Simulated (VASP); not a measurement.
# Si (P6/mmm) in VASP: notebook

Runs on Si. Level: PBEsol. Tasks: relaxation of cell and atoms.

Program: VASP 6.6.1. These are calculated values, not measurements. Logs are shortened: lines on timing, memory, paths and dates and some standing lists are left out, and cuts for length are marked.

## Step 1: The crystal as given

The structure is hexagonal, space group P6/mmm (No. 191). Conventional cell: a = 2.527 Å, b = 2.527 Å, c = 2.373 Å, α = 90.00°, β = 90.00°, γ = 120.00°. Around Si (site symmetry 6/mmm) lie 8 Si at 2.37 to 2.53 Å.

This isn't the form of Si at room conditions, which is diamond.

## Step 2: Relaxation of cell and atoms, PBEsol, target pressure 30 GPa, at which the enthalpy is minimised

Input file INCAR:

```
  ALGO = Normal
  EDIFF = 1E-7
  EDIFFG = -0.01
  ENCUT = 600
  GGA = PS
  IBRION = 2
  ISIF = 3
  ISMEAR = 1
  LASPH = T
  LCHARG = F
  LREAL = F
  LWAVE = F
  NELM = 60
  NSW = 80
  PREC = Accurate
  PSTRESS = 300.0
  SIGMA = 0.1
```

Input file KPOINTS:

```
k-points
0
Gamma
  12 12 11
```

Input file POSCAR:

```
Si
1.0
    2.5270000000      0.0000000000      0.0000000000
   -1.2635000000      2.1884460000      0.0000000000
    0.0000000000      0.0000000000      2.3730000000
Si
1
Direct
    0.0000000000      0.0000000000      0.0000000000
```

Potentials or basis: VASP PAW PBE potentials, release 64 (Si).

Started as:

```console
$ cat potpaw_PBE.64/Si/POTCAR > POTCAR
$ mpirun -np 1 vasp_std > vasp.out
```

OUTCAR:

```text
EDIFF = 1E-7
   EDIFFG = -0.01
   ENCUT = 600
   GGA = PS
   IBRION = 2
   ISIF = 3
   ISMEAR = 1
   LASPH = T
   LREAL = F
   NELM = 60
   NSW = 80
   PREC = Accurate
   PSTRESS = 300.0

 ion  position               nearest neighbor table
   1  0.000  0.000  0.000-

  LATTYP: Found a hexagonal cell.
 ALAT       =     2.5270000000
 C/A-ratio  =     0.9390581717

  Lattice vectors:

 A1 = (   2.5270000000,   0.0000000000,   0.0000000000)
 A2 = (  -1.2635000000,   2.1884460000,   0.0000000000)
 A3 = (   0.0000000000,   0.0000000000,   2.3730000000)

Analysis of symmetry for initial positions (statically):
=====================================================================
 Subroutine PRICEL returns:
 Original cell was already a primitive cell.

 Routine SETGRP: Setting up the symmetry group for a
 hexagonal supercell.

 Subroutine GETGRP returns: Found 24 space group operations
 (whereof 24 operations were pure point group operations)
 out of a pool of 24 trial point group operations.

The static configuration has the point symmetry D_6h.

Analysis of symmetry for dynamics (positions and initial velocities):
=====================================================================
 Subroutine PRICEL returns:
 Original cell was already a primitive cell.

 Routine SETGRP: Setting up the symmetry group for a
 hexagonal supercell.

 Subroutine GETGRP returns: Found 24 space group operations
 (whereof 24 operations were pure point group operations)
 out of a pool of 24 trial point group operations.

The dynamic configuration has the point symmetry D_6h.

 Subroutine INISYM returns: Found 24 space group operations
 (whereof 24 operations are pure point group operations),
 and found     1 'primitive' translations

----------------------------------------------------------------------------------------

                                     Primitive cell

  volume of cell :      13.1232

  direct lattice vectors                    reciprocal lattice vectors
     2.527000000  0.000000000  0.000000000     0.395726157  0.228472624  0.000000000
    -1.263500000  2.188446000  0.000000000     0.000000000  0.456945248  0.000000000
     0.000000000  0.000000000  2.373000000     0.000000000  0.000000000  0.421407501

  length of vectors
     2.527000000  2.526999831  2.373000000     0.456945217  0.456945248  0.421407501

  position of ions in fractional coordinates (direct lattice)
     0.000000000  0.000000000  0.000000000

  ion indices of the primitive-cell ions
   primitive index   ion index
                 1           1

----------------------------------------------------------------------------------------

 KPOINTS: k-points

Automatic generation of k-mesh.
 Grid dimensions read from file:
 generate k-points for:   12   12   11

 Generating k-lattice:

  Cartesian coordinates                     Fractional coordinates (reciprocal lattice)
     0.032977180  0.019039385  0.000000000     0.083333333 -0.000000000  0.000000000
     0.000000000  0.038078771  0.000000000     0.000000000  0.083333333  0.000000000
     0.000000000  0.000000000  0.038309773     0.000000000  0.000000000  0.090909091

  Length of vectors
     0.038078768  0.038078771  0.038309773

  Shift w.r.t. Gamma in fractional coordinates (k-lattice)
     0.000000000  0.000000000  0.000000000

 Subroutine IBZKPT returns following result:
 ===========================================

 Found    114 irreducible k-points:

 Following reciprocal coordinates:
            Coordinates               Weight
  0.000000  0.000000  0.000000      1.000000
  0.083333  0.000000  0.000000      6.000000
  0.166667 -0.000000  0.000000      6.000000
  0.250000  0.000000  0.000000      6.000000
  0.333333 -0.000000  0.000000      6.000000
  0.416667  0.000000  0.000000      6.000000
[... 16 lines left out ...]
  0.250000  0.000000  0.090909     12.000000
  0.333333 -0.000000  0.090909     12.000000
 [... further k-points ...]
   k-points           NKPTS =    114   k-points in BZ     NKDIM =    114   number of bands    NBANDS=      6
   number of dos      NEDOS =    301   number of ions     NIONS =      1
   total plane-waves  NPLWV =   8000
   dimension x,y,z NGX =    20 NGY =   20 NGZ =   20
   dimension x,y,z NGXF=    40 NGYF=   40 NGZF=   40
   ions per type =               1
   NGX,Y,Z   is equivalent  to a cutoff of  13.16, 13.16, 14.01 a.u.
   NGXF,Y,Z  is equivalent  to a cutoff of  26.32, 26.32, 28.02 a.u.
 SYSTEM =  unknown system
   PREC   = accura    normal or accurate (medium, high low for compatibility)
   ISTART =      0    job   : 0-new  1-cont  2-samecut
   ICHARG =      2    charge: 1-file 2-atom 10-const
   ISPIN  =      1    spin polarized calculation?
   LNONCOLLINEAR =      F non collinear calculations
   LSORBIT =      F    spin-orbit coupling
   LASPH  =      T    aspherical Exc in radial PAW
   ENCUT  =  600.0 eV  44.10 Ry    6.64 a.u.   5.05  5.05  4.74*2*pi/ulx,y,z
   NELM   =     60;   NELMIN=  2; NELMDL= -5     # of ELM steps
   EDIFF  = 0.1E-06   stopping-criterion for ELM
   LREAL  =      F    real-space projection
   EDIFFG = -.1E-01   stopping-criterion for IOM
   NSW    =     80    number of steps for IOM
   IBRION =      2    ionic relax: 0-MD 1-quasi-New 2-CG
   NFREE  =      1    steps in history (QN), initial steepest desc. (CG)
   ISIF   =      3    stress and relaxation
   ISYM   =      2    0-nonsym 1-usesym 2-fastsym
   POTIM  = 0.5000    time-step for ionic-motion
   TEBEG  =    0.0;   TEEND  =   0.0 temperature during run
   PSTRESS=  300.0 pullay stress
   NELECT =       4.0000    total number of electrons
   NUPDOWN=      -1.0000    fix difference up-down
   EMIN   =  10.00;   EMAX   =-10.00  energy-range for DOS
   EFERMI =   0.00;   METHOD = LEGACY
   ISMEAR =     1;   SIGMA  =   0.10  broadening in eV -4-tet -1-fermi 0-gaus
   EFERMI_NEDOS =   21; number of points for ismear=-14 and -15
   IALGO  =     38    algorithm
   IMIX   =      4    mixing-type and parameters
     AMIX     =   0.40;   BMIX     =  1.00
     AMIX_MAG =   1.60;   BMIX_MAG =  1.00
  volume/ion in A,a.u.               =      13.12        88.56
  Fermi-wavevector in a.u.,A,eV,Ry     =   1.101747  2.082000 16.515385  1.213847
  Thomas-Fermi vector in A             =   2.238179
   LORBIT       =      0    0 simple, 1 ext, 2 COOP (PROOUT), +10 PAW based schemes
   GGA     = PS    functional components
   LHFCALC =     F    Hartree Fock is set to
   AEXX    =    0.0000 exact exchange contribution
   IVDW    =     0    specifies the selected vdW correction
   LEPSILON=     F    determine dielectric tensor
   LRPA    =     F    only Hartree local field effects (RPA)
 conjugate gradient relaxation of ions
 non-spin polarized calculation
 Methfessel and Paxton  Order N= 1 SIGMA  =   0.10
  energy-cutoff  :      600.00
  volume of cell :       13.12
 maximum number of plane-waves:       450
   NGX = 11   NGY = 11   NGZ =  9

--------------------------------------- Ionic step        1  -------------------------------------------

 number of electron       4.0000000 magnetization

 Free energy of the ion-electron system (eV)
  ---------------------------------------------------
  ext. energy  EPLUGINS =         0.00000000
  ---------------------------------------------------
  free energy    TOTEN  =        -5.47240851 eV

  energy without entropy =       -5.47180779  energy(sigma->0) =       -5.47220827

------------------------ aborting loop because EDIFF is reached ----------------------------------------

  FORCE on cell =-STRESS in cart. coord.  units (eV):
  Direction    XX          YY          ZZ          XY          YZ          ZX
  --------------------------------------------------------------------------------------
  -------------------------------------------------------------------------------------
  Total        1.2180277      1.2180274      1.9391555      0.0000000      0.0000000      0.0000000
  in kB      148.7061469    148.7061203    236.7469609      0.0000000      0.0000000      0.0000000
  external PRESSURE =    -121.9469240 kB  Pullay stress =     300.0000000 kB

 VOLUME and BASIS-vectors are now :
 -----------------------------------------------------------------------------
  energy-cutoff  :      600.00
  volume of cell :       13.12
      direct lattice vectors                 reciprocal lattice vectors
     2.527000000  0.000000000  0.000000000     0.395726157  0.228472624  0.000000000
    -1.263500000  2.188446000  0.000000000     0.000000000  0.456945248  0.000000000
     0.000000000  0.000000000  2.373000000     0.000000000  0.000000000  0.421407501
[... 266 lines left out ...]
  FREE ENERGIE OF THE ION-ELECTRON SYSTEM (eV)
  ---------------------------------------------------
  free  energy   TOTEN  =        -5.3695007207 eV

  energy  without entropy=       -5.3699842303  energy(sigma->0) =       -5.36966189

  enthalpy is  TOTEN    =        -3.0512274665 eV   P V=        2.3182732542

--------------------------------------- Ionic step        9  -------------------------------------------

 number of electron       4.0000000 magnetization

 Free energy of the ion-electron system (eV)
  ---------------------------------------------------
  ext. energy  EPLUGINS =         0.00000000
  ---------------------------------------------------
  free energy    TOTEN  =        -5.36741320 eV

  energy without entropy =       -5.36790093  energy(sigma->0) =       -5.36757578

 E-fermi :  12.0103     XC(G=0): -11.8282

 val. band max:       11.8975960528   @ k =   0.3333   0.2500   0.4545
 cond. band min:      12.0828524255   @ k =   0.4167   0.0000   0.4545
 fundamental gap:      0.1852563728
 Fermi energy:        12.0102712062

 k-point     1 :       0.0000    0.0000    0.0000
  band No.  band energies     occupation
      1      -3.7574      2.00000
      2      19.4231      0.00000
      3      20.6106      0.00000
      4      24.7785      0.00000
      5      24.7785      0.00000
      6      25.2019      0.00000

 k-point     2 :       0.0833    0.0000    0.0000
  band No.  band energies     occupation
      1      -3.5356      2.00000
      2      19.0004      0.00000
      3      20.7950      0.00000
      4      22.1979      0.00000
      5      22.9267      0.00000
      6      25.9727      0.00000
[... 181 lines left out ...]
 k-point    23 :       0.2500    0.0000    0.0909
  band No.  band energies     occupation
      1      -1.5605      2.00000
      2      13.3587     -0.00000
      3      18.1606      0.00000
      4      20.1329      0.00000
      5      22.4122      0.00000
      6      28.4877      0.00000

 k-point    24 :       0.3333   -0.0000    0.0909
  band No.  band energies     occupation
      1      -0.0329      2.00000
      2      10.0550      2.00000
      3      18.5339      0.00000
      4      19.2092      0.00000
      5      22.4114      0.00000
      6      29.7582      0.00000

 [... further k-points ...]

------------------------ aborting loop because EDIFF is reached ----------------------------------------

  FORCE on cell =-STRESS in cart. coord.  units (eV):
  Direction    XX          YY          ZZ          XY          YZ          ZX
  --------------------------------------------------------------------------------------
  -------------------------------------------------------------------------------------
  Total        2.3176226      2.3176220      2.3136236      0.0000000     -0.0000000      0.0000000
  in kB      300.1870632    300.1869975    299.6691011      0.0000000     -0.0000000      0.0000000
  external PRESSURE =       0.0143873 kB  Pullay stress =     300.0000000 kB

 VOLUME and BASIS-vectors are now :
 -----------------------------------------------------------------------------
  energy-cutoff  :      600.00
  volume of cell :       12.37
      direct lattice vectors                 reciprocal lattice vectors
     2.460560755 -0.000000000  0.000000000     0.406411424  0.234641771 -0.000000000
    -1.230280377  2.130907888 -0.000000000     0.000000000  0.469283541 -0.000000000
     0.000000000  0.000000000  2.359187989     0.000000000  0.000000000  0.423874657

 POSITION                                       TOTAL-FORCE (eV/Angst)
 -----------------------------------------------------------------------------------
     -1.23028      2.13091     -0.00000         0.000000      0.000000      0.000000
 -----------------------------------------------------------------------------------
    total drift:                               -0.000000      0.000000      0.000000

  FREE ENERGIE OF THE ION-ELECTRON SYSTEM (eV)
  ---------------------------------------------------
  free  energy   TOTEN  =        -5.3674131993 eV

  energy  without entropy=       -5.3679009305  energy(sigma->0) =       -5.36757578

  enthalpy is  TOTEN    =        -3.0512348873 eV   P V=        2.3161783120

 reached required accuracy - stopping structural energy minimisation
```

Wall time 20 s (1 thread of Intel Xeon Platinum 8488C (Sapphire Rapids), shared host); peak memory 0.12 GiB.

What came out:

- Free energy: -5.3674 eV
- Relaxed volume: 12.37 Å³/atom
- Relaxed cell: a = 2.461 Å, b = 2.461 Å, c = 2.359 Å, α = 90.00°, β = 90.00°, γ = 120.00°
- Space group after relaxing (to 0.05 Å): P6/mmm (No. 191)
- Energy change on relaxing (the enthalpy is what falls): +105.0 meV/atom
- Ionic steps: 9
- Pressure after relaxing: 30.0 GPa
- Band gap on the k mesh: none (metal or under the smearing width)

The path:
| step | energy change (eV) | largest force (eV/Å) | pressure (GPa) | volume (Å³) |
| --- | --- | --- | --- | --- |
| 1 | 0.0000 | 0.0000 | 17.81 | 13.12 |
| 2 | 0.3840 | 0.0000 | 54.79 | 11.31 |
| 3 | 0.1074 | 0.0000 | 30.30 | 12.36 |
| 4 | 0.1110 | 0.0000 | 30.66 | 12.34 |
| 5 | 0.1037 | 0.0000 | 29.59 | 12.39 |
| 6 | 0.1070 | 0.0000 | 30.21 | 12.36 |
| 7 | 0.1069 | 0.0000 | 30.20 | 12.36 |
| 8 | 0.1029 | 0.0000 | 29.79 | 12.38 |
| 9 | 0.1050 | 0.0000 | 30.00 | 12.37 |

Final structure:
```
Si
1.0
     2.46056    0.00000    0.00000
    -1.23028    2.13091    0.00000
     0.00000    0.00000    2.35919
Si
1
Direct
  0.00000 0.00000 0.00000
```

Levels at points of the mesh, in eV from the Fermi level:
```
           k point  band 1  band 2  band 3  band 4  band 5  band 6
(0.00, 0.00, 0.00)  -15.77    7.41    8.60   12.77   12.77   13.19
(0.50, 0.00, 0.00)   -7.96   -7.95    6.28    6.83   14.82   15.66
```

Caveat: the cell is relaxed towards a set pressure, so the enthalpy falls and the energy may rise; the PAW data sets were made with another functional, which shifts forces and pressure a little.

## Step 3: Relaxation of cell and atoms, PBEsol, target pressure 40 GPa, at which the enthalpy is minimised

Input file INCAR:

```
SYSTEM = Si
PREC = Accurate
ENCUT = 600
EDIFF = 1E-6
ISMEAR = 1
SIGMA = 0.1
LREAL = .False.
LASPH = .True.
NELM = 80
ALGO = Normal
ISIF = 3
LWAVE = .False.
LCHARG = .False.
GGA = PS
IBRION = 2
NSW = 80
EDIFFG = -0.01
PSTRESS = 400.0
```

Input file KPOINTS:

```
regular mesh
0
Gamma
  12 12 11
  0 0 0
```

POSCAR is that of step 2.

Potentials or basis: VASP PAW PBE potentials, release 64 (Si).

Started as:

```console
$ cat potpaw_PBE.64/Si/POTCAR > POTCAR
$ mpirun -np 1 vasp_std > vasp.out
```

It took 24 s on 1 thread of Intel Xeon Platinum 8488C (Sapphire Rapids), shared host; peak memory 0.12 GiB.

It converged, with:

```
Free energy                                            : -5.2641 eV
Relaxed volume                                         : 11.89 Å³/atom
Relaxed cell                                           : a = 2.428 Å, b = 2.428 Å, c = 2.331 Å, α = 90.00°, β = 90.00°, γ = 120.00°
Space group after relaxing (to 0.05 Å)                 : P6/mmm (No. 191)
Energy change on relaxing (the enthalpy is what falls) : +208.3 meV/atom
Ionic steps                                            : 10
Pressure after relaxing                                : 40.0 GPa
Band gap on the k mesh                                 : none (metal or under the smearing width)
```

Step by step:
| step | energy change (eV) | largest force (eV/Å) | pressure (GPa) | volume (Å³) |
| --- | --- | --- | --- | --- |
| 1 | 0.0000 | 0.0000 | 17.81 | 13.12 |
| 2 | 1.0418 | 0.0000 | 105.02 | 9.96 |
| 3 | 0.1966 | 0.0000 | 38.95 | 11.95 |
| 4 | 0.2120 | 0.0000 | 40.37 | 11.89 |
| 5 | 0.2180 | 0.0000 | 40.92 | 11.86 |
| 6 | 0.2172 | 0.0000 | 40.27 | 11.88 |
| 7 | 0.2150 | 0.0000 | 40.60 | 11.87 |
| 8 | 0.2149 | 0.0000 | 40.60 | 11.87 |
| 9 | 0.2004 | 0.0000 | 39.27 | 11.93 |
| 10 | 0.2083 | 0.0000 | 40.00 | 11.89 |

Final structure:
```xyz
1
Lattice="2.4277 0.0000 0.0000 -1.2138 2.1024 0.0000 0.0000 0.0000 2.3305" Properties=species:S:1:pos:R:3 pbc="T T T"
Si    0.0000    0.0000    0.0000
```

Levels at points of the mesh, in eV from the Fermi level:
| k point | band 1 | band 2 | band 3 | band 4 | band 5 |
| --- | --- | --- | --- | --- | --- |
| (0.00, 0.00, 0.00) | -16.23 | 7.35 | 8.78 | 13.25 | 13.32 |
| (0.50, 0.00, 0.00) | -8.29 | -8.14 | 6.46 | 6.81 | 15.31 |

Caveat: the cell is relaxed towards a set pressure, so the enthalpy falls and the energy may rise; the PAW data sets were made with another functional, which shifts forces and pressure a little.
